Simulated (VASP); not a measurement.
# CoCN (R3m) in VASP: further runs

One crystal, CoCN, is run at these levels: PBE; tasks: single point.

Everything below comes from runs of VASP 6.6.1. Logs are shortened: lines on timing, memory, paths and dates and some standing lists are left out, and cuts for length are marked.

## Step 1: Starting point

The structure is trigonal, space group R3m (No. 160). The conventional cell has a = 2.804 Å, b = 2.804 Å, c = 10.821 Å, α = 90.00°, β = 90.00°, γ = 120.00°. Co (site symmetry 3m) has 3 N at 1.99 Å and 3 C at 2.00 Å as nearest neighbours. C (site symmetry 3m) is surrounded by 1 N at 1.27 Å. N (site symmetry 3m) has 1 C at 1.27 Å as nearest neighbours.

The cell comes from a database or a generator and needn't be the stable form of this composition.

## Step 2: Single point, PBE, collinear spin, typed start

Contents of INCAR:

```
SYSTEM = CoCN
  PREC = Accurate
  ENCUT = 520
  EDIFF = 1E-6
  ISMEAR = 0
  SIGMA = 0.1
  LREAL = .FALSE.
  LASPH = .TRUE.
  NELM = 150
  ALGO = Normal
  ISIF = 2
  LWAVE = .FALSE.
  LCHARG = .FALSE.
  ISPIN = 2
  MAGMOM = 3 0 0
  LORBIT = 11
  LMAXMIX = 4
  GGA = PE
  NBANDS = 20
```

Contents of KPOINTS:

```
regular mesh
0
G
  6 6 6
  0 0 0
```

Contents of POSCAR:

```
CoCN
1.0
    1.4019882300      0.8094382820      3.6070378002
   -1.4019882300      0.8094382820      3.6070378002
    0.0000000000     -1.6188765640      3.6070378002
Co C N
1 1 1
Direct
    0.9974950000      0.9974950000      0.9974950000
    0.5551223300      0.5551223300      0.5551223300
    0.4381660000      0.4381660000      0.4381660000
```

Potentials or basis: VASP PAW PBE potentials, release 64 (Co, C, N).

Started as:

```console
$ cat potpaw_PBE.64/Co/POTCAR potpaw_PBE.64/C/POTCAR potpaw_PBE.64/N/POTCAR > POTCAR
$ mpirun -np 1 vasp_std > vasp.out
```

OUTCAR:

```text
SYSTEM = CoCN
   PREC = Accurate
   ENCUT = 520
   EDIFF = 1E-6
   ISMEAR = 0
   LREAL = .FALSE.
   LASPH = .TRUE.
   NELM = 150
   ISIF = 2
   ISPIN = 2
   LORBIT = 11
   GGA = PE

 ion  position               nearest neighbor table
   1  0.997  0.997  0.997-   3 1.99   3 1.99   3 1.99   2 2.00   2 2.00   2 2.00
   2  0.555  0.555  0.555-   3 1.27   1 2.00   1 2.00   1 2.00
   3  0.438  0.438  0.438-   2 1.27   1 1.99   1 1.99   1 1.99

  LATTYP: Found a trigonal (rhomboedric) cell.
 ALAT       =     3.9536670347
 COS(alpha) =     0.7485112584

  Lattice vectors:

 A1 = (   1.4019882300,   0.8094382820,   3.6070378002)
 A2 = (  -1.4019882300,   0.8094382820,   3.6070378002)
 A3 = (   0.0000000000,  -1.6188765640,   3.6070378002)

Analysis of symmetry for initial positions (statically):
=====================================================================
 Subroutine PRICEL returns:
 Original cell was already a primitive cell.

 Routine SETGRP: Setting up the symmetry group for a
 trigonal (rhombohedral) supercell.

 Subroutine GETGRP returns: Found  6 space group operations
 (whereof  6 operations were pure point group operations)
 out of a pool of 12 trial point group operations.

The static configuration has the point symmetry C_3v.

Analysis of symmetry for dynamics (positions and initial velocities):
=====================================================================
 Subroutine PRICEL returns:
 Original cell was already a primitive cell.

 Routine SETGRP: Setting up the symmetry group for a
 trigonal (rhombohedral) supercell.

 Subroutine GETGRP returns: Found  6 space group operations
 (whereof  6 operations were pure point group operations)
 out of a pool of 12 trial point group operations.

The dynamic configuration has the point symmetry C_3v.

Analysis of structural, dynamic, and magnetic symmetry:
=====================================================================
 Subroutine PRICEL returns:
 Original cell was already a primitive cell.

 Routine SETGRP: Setting up the symmetry group for a
 trigonal (rhombohedral) supercell.

 Subroutine GETGRP returns: Found  6 space group operations
 (whereof  6 operations were pure point group operations)
 out of a pool of 12 trial point group operations.

The overall configuration has the point symmetry C_3v.

 Subroutine INISYM returns: Found  6 space group operations
 (whereof  6 operations are pure point group operations),
 and found     1 'primitive' translations

----------------------------------------------------------------------------------------

                                     Primitive cell
[... 122 lines left out ...]
   LEPSILON=     F    determine dielectric tensor
   LRPA    =     F    only Hartree local field effects (RPA)
 spin polarized calculation
 Gauss-broadening in eV      SIGMA  =   0.10
  energy-cutoff  :      520.00
  volume of cell :       24.56
 maximum number of plane-waves:       678
 NGX is ok and might be reduce to    30
   NGX = 15   NGY = 15   NGZ = 15

 number of electron      17.9999997 magnetization      -0.0000385

 number of electron      17.9999997 magnetization       0.0008701

 Free energy of the ion-electron system (eV)
  ---------------------------------------------------
  ext. energy  EPLUGINS =         0.00000000
  ---------------------------------------------------
  free energy    TOTEN  =       -23.51210470 eV

  energy without entropy =      -23.50384352  energy(sigma->0) =      -23.50797411

 E-fermi :   8.2861     XC(G=0): -12.7365

 val. band max:        8.2852489362   @ k =   0.1667   0.1667  -0.0000
 cond. band min:       8.3137613648   @ k =  -0.3333   0.3333   0.0000
 fundamental gap:      0.0285124286
 Fermi energy:         8.2861041797

 spin component 1

 k-point     1 :       0.0000    0.0000    0.0000
  band No.  band energies     occupation
      1     -11.2857      1.00000
      2      -0.9830      1.00000
      3      -0.2421      1.00000
      4       4.8419      1.00000
      5       4.8419      1.00000
      6       6.0430      1.00000
[... 541 lines left out ...]
     19      29.6326      0.00000
     20      32.7014      0.00000

 [... further k-points ...]

 spin component 2

 k-point     1 :       0.0000    0.0000    0.0000
  band No.  band energies     occupation
      1     -11.2855      1.00000
      2      -0.9829      1.00000
      3      -0.2421      1.00000
      4       4.8425      1.00000
      5       4.8425      1.00000
      6       6.0432      1.00000
[... 541 lines left out ...]
     19      29.6328      0.00000
     20      32.7015      0.00000

 [... further k-points ...]

------------------------ aborting loop because EDIFF is reached ----------------------------------------

  FORCE on cell =-STRESS in cart. coord.  units (eV):
  Direction    XX          YY          ZZ          XY          YZ          ZX
  --------------------------------------------------------------------------------------
  -------------------------------------------------------------------------------------
  Total       -0.1113071     -0.1113071     -0.0374135      0.0000000     -0.0000000      0.0000000
  in kB       -7.2611163     -7.2611163     -2.4406696      0.0000000     -0.0000000      0.0000000
  external PRESSURE =      -5.6543007 kB  Pullay stress =       0.0000000 kB

 VOLUME and BASIS-vectors are now :
 -----------------------------------------------------------------------------
  energy-cutoff  :      520.00
  volume of cell :       24.56
      direct lattice vectors                 reciprocal lattice vectors
     1.401988230  0.809438282  3.607037800     0.356636375  0.205904107  0.092411932
    -1.401988230  0.809438282  3.607037800    -0.356636375  0.205904107  0.092411932
     0.000000000 -1.618876564  3.607037800     0.000000000 -0.411808214  0.092411932

 POSITION                                       TOTAL-FORCE (eV/Angst)
 -----------------------------------------------------------------------------------
      0.00000      0.00000     10.79401         0.000000     -0.000000      0.011445
      0.00000      0.00000      6.00704         0.000000     -0.000000      0.134126
      0.00000      0.00000      4.74144         0.000000      0.000000     -0.145572
 -----------------------------------------------------------------------------------
    total drift:                                0.000000      0.000000     -0.000104

  FREE ENERGIE OF THE ION-ELECTRON SYSTEM (eV)
  ---------------------------------------------------
  free  energy   TOTEN  =       -23.5121046969 eV

  energy  without entropy=      -23.5038435158  energy(sigma->0) =      -23.50797411

 total charge

# of ion       s       p       d       tot
------------------------------------------
    1        0.418   0.635   7.424   8.477
    2        0.896   1.600   0.000   2.496
    3        1.260   2.588   0.000   3.848
--------------------------------------------------
tot          2.574   4.822   7.424  14.820

 magnetization (x)

# of ion       s       p       d       tot
------------------------------------------
    1       -0.000   0.000   0.000   0.000
    2       -0.000  -0.000   0.000  -0.000
    3        0.000   0.000   0.000   0.000
--------------------------------------------------
tot         -0.000   0.000   0.000   0.000
```

OSZICAR:

```text
N       E                     dE             d eps       ncg     rms          rms(c)
DAV:   1     0.961168572381E+02    0.96117E+02   -0.79347E+03  2664   0.997E+02
DAV:   2    -0.216855716071E+02   -0.11780E+03   -0.10414E+03  2692   0.247E+02
DAV:   3    -0.296196151994E+02   -0.79340E+01   -0.76968E+01  3000   0.675E+01
DAV:   4    -0.297408809596E+02   -0.12127E+00   -0.12106E+00  2900   0.815E+00
DAV:   5    -0.297438471429E+02   -0.29662E-02   -0.29659E-02  2992   0.126E+00    0.254E+01
DAV:   6    -0.438221904377E+02   -0.14078E+02   -0.38683E+01  2964   0.151E+02    0.522E+01
DAV:   7    -0.237196303085E+02    0.20103E+02   -0.23038E+01  3076   0.108E+02    0.779E+00
DAV:   8    -0.234849142088E+02    0.23472E+00   -0.22616E+00  3404   0.220E+01    0.298E+00
DAV:   9    -0.235106665392E+02   -0.25752E-01   -0.21575E-01  3192   0.438E+00    0.145E+00
DAV:  10    -0.235115333775E+02   -0.86684E-03   -0.20499E-02  3144   0.212E+00    0.396E-01
DAV:  11    -0.235119368988E+02   -0.40352E-03   -0.19899E-03  3104   0.400E-01    0.179E-01
DAV:  12    -0.235120509861E+02   -0.11409E-03   -0.12186E-04  3352   0.135E-01    0.690E-02
DAV:  13    -0.235121010126E+02   -0.50027E-04   -0.53428E-05  2924   0.868E-02    0.256E-02
DAV:  14    -0.235121044996E+02   -0.34870E-05   -0.62084E-06  3048   0.290E-02    0.131E-02
DAV:  15    -0.235121046969E+02   -0.19722E-06   -0.79655E-07  2256   0.114E-02
   1 F= -.23512105E+02 E0= -.23507974E+02  d E =-.826118E-02  mag=     0.0003
```

Wall time 70 s (1 thread of Intel Xeon Platinum 8259CL at 2.50GHz (Skylake/Cascade Lake), shared host); peak memory 0.2 GiB.

Results:

* Free energy: -23.5121 eV
* Pressure: -0.6 GPa
* Largest force: 0.146 eV/Å
* Band gap on the k mesh: none (metal or under the smearing width)
* Net moment: 0.00 μB per cell
* Valence electrons inside the program's atomic spheres: Co 8.48; C 2.50; N 3.85

Forces on the atoms (eV/Å):
```
Co   0.000  0.000  0.011
C    0.000  0.000  0.134
N    0.000  0.000 -0.146
```

Stress tensor (GPa, compression positive):
```
-0.73  0.00  0.00
 0.00 -0.73  0.00
 0.00  0.00 -0.24
```

Caveat: the k mesh is coarse (spacing up to 0.44 Å⁻¹), so the values aren't converged; the starting moments collapsed, and a magnetic state may lie lower.

## Step 3: Single point, PBE

Contents of INCAR:

```
PREC     = Accurate       # precision mode
ENCUT    = 520            # plane-wave cutoff, eV
EDIFF    = 1E-7           # SCF threshold, eV
ISMEAR   = -5             # smearing method
SIGMA    = 0.1            # smearing width, eV
LREAL    = False          # projectors in reciprocal space
LASPH    = True           # aspherical terms in the spheres
NELM     = 100            # most SCF steps
ALGO     = Fast           # electronic algorithm
ISIF     = 2              # what is computed and relaxed
LWAVE    = False          # write WAVECAR
LCHARG   = False          # write CHGCAR
GGA      = PE             # functional
NBANDS   = 16             # bands
ISYM     = 0
```

Contents of KPOINTS:

```
regular mesh
0
Gamma
  4 6 1
```

Contents of POSCAR:

```
CoCN
1.0
    1.4019882300      0.8094382820      3.6070378002
   -1.4019882300      0.8094382820      3.6070378002
    0.0000000000     -1.6188765640      3.6070378002
Co C N
1 1 1
Direct
    1.7374950000      1.9354950000      1.8854950000
    1.2951223300      1.4931223300      1.4431223300
    1.1781660000      1.3761660000      1.3261660000
```

Potentials or basis: VASP PAW PBE potentials, release 64 (Co, C, N).

Started as:

```console
$ cat potpaw_PBE.64/Co/POTCAR potpaw_PBE.64/C/POTCAR potpaw_PBE.64/N/POTCAR > POTCAR
$ mpirun -np 1 vasp_std > vasp.out
```

OUTCAR:

```text
PREC = Accurate
   ENCUT = 520
   EDIFF = 1E-7
   ISMEAR = -5
   LREAL = False
   LASPH = True
   NELM = 100
   ISIF = 2
   GGA = PE
   ISYM = 0

 ion  position               nearest neighbor table
   1  0.737  0.935  0.885-   3 1.99   3 1.99   3 1.99   2 2.00   2 2.00   2 2.00
   2  0.295  0.493  0.443-   3 1.27   1 2.00   1 2.00   1 2.00
   3  0.178  0.376  0.326-   2 1.27   1 1.99   1 1.99   1 1.99

IMPORTANT INFORMATION: All symmetrisations will be switched off!
NOSYMM: (Re-)initialisation of all symmetry stuff for point group C_1.

----------------------------------------------------------------------------------------

                                     Primitive cell

  volume of cell :      24.5601

  direct lattice vectors                    reciprocal lattice vectors
     1.401988230  0.809438282  3.607037800     0.356636375  0.205904107  0.092411932
    -1.401988230  0.809438282  3.607037800    -0.356636375  0.205904107  0.092411932
     0.000000000 -1.618876564  3.607037800     0.000000000 -0.411808214  0.092411932

  length of vectors
     3.953667035  3.953667035  3.953667035     0.422049725  0.422049725  0.422049725

  position of ions in fractional coordinates (direct lattice)
     0.737495000  0.935495000  0.885495000
     0.295122330  0.493122330  0.443122330
     0.178166000  0.376166000  0.326166000

  ion indices of the primitive-cell ions
   primitive index   ion index
                 1           1
                 2           2
                 3           3

----------------------------------------------------------------------------------------

 KPOINTS: regular mesh

Automatic generation of k-mesh.
 Grid dimensions read from file:
 generate k-points for:    4    6    1

 Generating k-lattice:

  Cartesian coordinates                     Fractional coordinates (reciprocal lattice)
[... 94 lines left out ...]
  volume/ion in A,a.u.               =       8.19        55.25
  Fermi-wavevector in a.u.,A,eV,Ry     =   1.476009  2.789252 29.641684  2.178602
  Thomas-Fermi vector in A             =   2.590588
   LORBIT       =      0    0 simple, 1 ext, 2 COOP (PROOUT), +10 PAW based schemes
   GGA     = PE    functional components
   LHFCALC =     F    Hartree Fock is set to
   AEXX    =    0.0000 exact exchange contribution
   IVDW    =     0    specifies the selected vdW correction
   LEPSILON=     F    determine dielectric tensor
   LRPA    =     F    only Hartree local field effects (RPA)
 non-spin polarized calculation
 RMM-DIIS sequential band-by-band and
 Fermi weights with tetrahedron method with Bloechl corrections
  energy-cutoff  :      520.00
  volume of cell :       24.56
 maximum number of plane-waves:       678
 NGX is ok and might be reduce to    30
   NGX = 15   NGY = 15   NGZ = 15

 number of electron      17.9999997 magnetization

 Free energy of the ion-electron system (eV)
  ---------------------------------------------------
  ext. energy  EPLUGINS =         0.00000000
  ---------------------------------------------------
  free energy    TOTEN  =       -23.51058943 eV

  energy without entropy =      -23.51058943  energy(sigma->0) =      -23.51058943

 E-fermi :   8.0889     XC(G=0): -12.7313

 val. band max:        8.1463256923   @ k =  -0.0000   0.3333  -0.0000
 cond. band min:       8.0477395918   @ k =   0.2500   0.0000  -0.0000
 fundamental gap:     -0.0985861005
 Fermi energy:         8.0888852759

 k-point     1 :       0.0000    0.0000    0.0000
  band No.  band energies     occupation
      1     -11.2445      2.00000
      2      -0.9188      2.00000
      3      -0.2113      2.00000
      4       4.8270      2.00000
      5       4.9045      2.00000
      6       6.0516      2.00000
[... 243 lines left out ...]
      3       1.0413      2.00000
      4       1.6969      2.00000
      5       4.1923      2.00000
      6       4.2503      2.00000
[... 8 lines left out ...]
     15      23.6992      0.00000
     16      25.2278      0.00000

------------------------ aborting loop because EDIFF is reached ----------------------------------------

  FORCE on cell =-STRESS in cart. coord.  units (eV):
  Direction    XX          YY          ZZ          XY          YZ          ZX
  --------------------------------------------------------------------------------------
  -------------------------------------------------------------------------------------
  Total        3.8647717     -1.9816054     -0.9432795     -0.0357721      0.7037232      0.0275012
  in kB      252.1182996   -129.2699894    -61.5348221     -2.3335919     45.9073716      1.7940380
  external PRESSURE =      20.4378294 kB  Pullay stress =       0.0000000 kB

 VOLUME and BASIS-vectors are now :
 -----------------------------------------------------------------------------
  energy-cutoff  :      520.00
  volume of cell :       24.56
      direct lattice vectors                 reciprocal lattice vectors
     1.401988230  0.809438282  3.607037800     0.356636375  0.205904107  0.092411932
    -1.401988230  0.809438282  3.607037800    -0.356636375  0.205904107  0.092411932
     0.000000000 -1.618876564  3.607037800     0.000000000 -0.411808214  0.092411932

 POSITION                                       TOTAL-FORCE (eV/Angst)
 -----------------------------------------------------------------------------------
     -0.27759     -0.07932      9.22855         0.025506      0.052679      0.128138
     -0.27759     -0.07932      4.44159        -0.086369     -0.646773      0.383633
     -0.27759     -0.07932      3.17599         0.060863      0.594093     -0.511771
 -----------------------------------------------------------------------------------
    total drift:                               -0.000006      0.000007     -0.000283

  FREE ENERGIE OF THE ION-ELECTRON SYSTEM (eV)
  ---------------------------------------------------
  free  energy   TOTEN  =       -23.5105894308 eV

  energy  without entropy=      -23.5105894308  energy(sigma->0) =      -23.51058943
```

It took 20 s on 1 thread of Intel Xeon Platinum 8259CL at 2.50GHz (Skylake/Cascade Lake), shared host; peak memory 0.16 GiB.

Results:

```yaml
Free_energy: -23.5106 eV
Pressure: 2.0 GPa
Largest_force: 0.786 eV/Å
Band_gap_on_the_k_mesh: none (metal or under the smearing width)
```

Forces in eV/Å, atoms in the order of the input:
```
Co   0.026  0.053  0.128
C   -0.086 -0.647  0.384
N    0.061  0.594 -0.512
```

Caveat: the k mesh is coarse (spacing up to 2.65 Å⁻¹), so the values aren't converged; the run has no spin polarisation; tetrahedron occupations give inexact forces and stress in metals. Spin polarisation is off, so any magnetic state and its effect on volume and gap are missing.

## Step 4: Single point, PBE

Contents of INCAR:

```
  PREC = Accurate
  ENCUT = 520
  EDIFF = 1E-6
  ISMEAR = 1
  SIGMA = 0.048
  LREAL = F
  LASPH = T
  NELM = 100
  ALGO = Normal
  ISIF = 2
  LWAVE = F
  LCHARG = F
  GGA = PE
  NBANDS = 16
```

Contents of KPOINTS:

```
Automatic mesh
0
Gamma
  6 6 6
```

Contents of POSCAR:

```
CoCN
1.0
    1.4019882300      0.8094382820      3.6070378002
   -1.4019882300      0.8094382820      3.6070378002
    0.0000000000     -1.6188765640      3.6070378002
Co C N
1 1 1
Direct
    0.9974950000      0.9974950000      0.9974950000
    0.5551223300      0.5551223300      0.5551223300
    0.4381660000      0.4381660000      0.4381660000
```

Started as:

```console
$ cat potpaw_PBE.64/Co/POTCAR potpaw_PBE.64/C/POTCAR potpaw_PBE.64/N/POTCAR > POTCAR
$ mpirun -np 1 vasp_std > vasp.out
```

Run time: 31 s. Hardware: 1 thread of Intel Xeon Platinum 8259CL at 2.50GHz (Skylake/Cascade Lake), shared host; peak memory 0.17 GiB.

Results (log left out):

```yaml
Free_energy: -23.5070 eV
Pressure: -0.5 GPa
Largest_force: 0.165 eV/Å
Band_gap_on_the_k_mesh: none (metal or under the smearing width)
```

Forces on the atoms (eV/Å):
```
Co   0.000  0.000  0.025
C    0.000  0.000  0.140
N    0.000  0.000 -0.165
```

Stress tensor (GPa, compression positive):
```
-0.64  0.00  0.00
 0.00 -0.64  0.00
 0.00  0.00 -0.26
```

Levels at points of the mesh, in eV from the Fermi level:
| k point | band 7 | band 8 | band 9 | band 10 | band 11 | band 12 |
| --- | --- | --- | --- | --- | --- | --- |
| (0.00, 0.00, 0.00) | -2.27 | -1.50 | -1.45 | -1.45 | 6.40 | 6.40 |
| (0.50, 0.00, 0.00) | -0.78 | -0.54 | 0.05 | 0.65 | 1.69 | 2.59 |
| (0.50, 0.50, 0.00) | -2.54 | -1.71 | -0.77 | 0.39 | 3.23 | 6.17 |
| (0.50, 0.50, 0.50) | -1.47 | -1.47 | 0.73 | 0.73 | 4.61 | 4.61 |

Caveat: the k mesh is coarse (spacing up to 0.44 Å⁻¹), so the values aren't converged; the run has no spin polarisation. With open d or f shells a metallic result of PBE can be an artefact of self-interaction; +U or a hybrid may open a gap.
